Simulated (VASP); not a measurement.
Here is a VASP 6.6.1 calculation.

Contents of INCAR:

```
PREC = Accurate
ENCUT = 600
EDIFF = 1E-6
ISMEAR = -1
SIGMA = 0.05
LREAL = F
LASPH = T
NELM = 80
ALGO = Normal
ISIF = 3
LWAVE = F
LCHARG = F
GGA = AM
IBRION = 2
NSW = 60
EDIFFG = -0.02
```

Contents of KPOINTS:

```
regular mesh
0
Gamma
  9 9 9
```

The input POSCAR:

```
SrSi3Au
1.0
   -2.2138102000      2.2138102000      4.9548504900
    2.2138102000     -2.2138102000      4.9548504900
    2.2138102000      2.2138102000     -4.9548504900
Au Sr Si
1 1 3
Direct
    0.6332358400      0.6332358400      0.0000000000
    0.9990718900      0.9990718900      0.0000000000
    0.7558273400      0.2558273400      0.5000000000
    0.2558273400      0.7558273400      0.5000000000
    0.3785386000      0.3785386000      0.0000000000
```

Potentials or basis: VASP PAW PBE potentials, release 64 (Au, Sr_sv, Si).

Run with:

```bash
$ cat potpaw_PBE.64/Au/POTCAR potpaw_PBE.64/Sr_sv/POTCAR potpaw_PBE.64/Si/POTCAR > POTCAR
$ mpirun -np 1 vasp_std > vasp.out
```

Task: Predict the relaxed cell.

Result: a = 5.833 Å, b = 5.833 Å, c = 5.833 Å, α = 135.95°, β = 135.95°, γ = 64.06°.

Task: Predict the relaxed volume.

Result: 18.94 Å³/atom.

Task: Predict the space group after relaxing (to 0.05 Å).

Result: I4mm (No. 107).

Step by step:
```
step  energy change (eV)  largest force (eV/Å)  pressure (GPa)  volume (Å³)
   1              0.0000                0.1497           -2.25        97.13
   2             -0.0131                0.1458            1.43        93.36
   3             -0.0187                0.1391            0.05        94.65
   4             -0.0199                0.0694            0.05        94.65
   5             -0.0206                0.0392            0.02        94.64
   6             -0.0209                0.0180           -0.03        94.68
```

Caveat: the PAW data sets were made with another functional, which shifts forces and pressure a little. The run has no spin-orbit coupling, so splittings on Au are missing.

Time and hardware: the AM05 cell relaxation behind this (5 atoms in its input) took 7.1 min on one MPI rank of Intel Xeon 6975P-C (Granite Rapids). The host was shared with other jobs, which can slow a run.
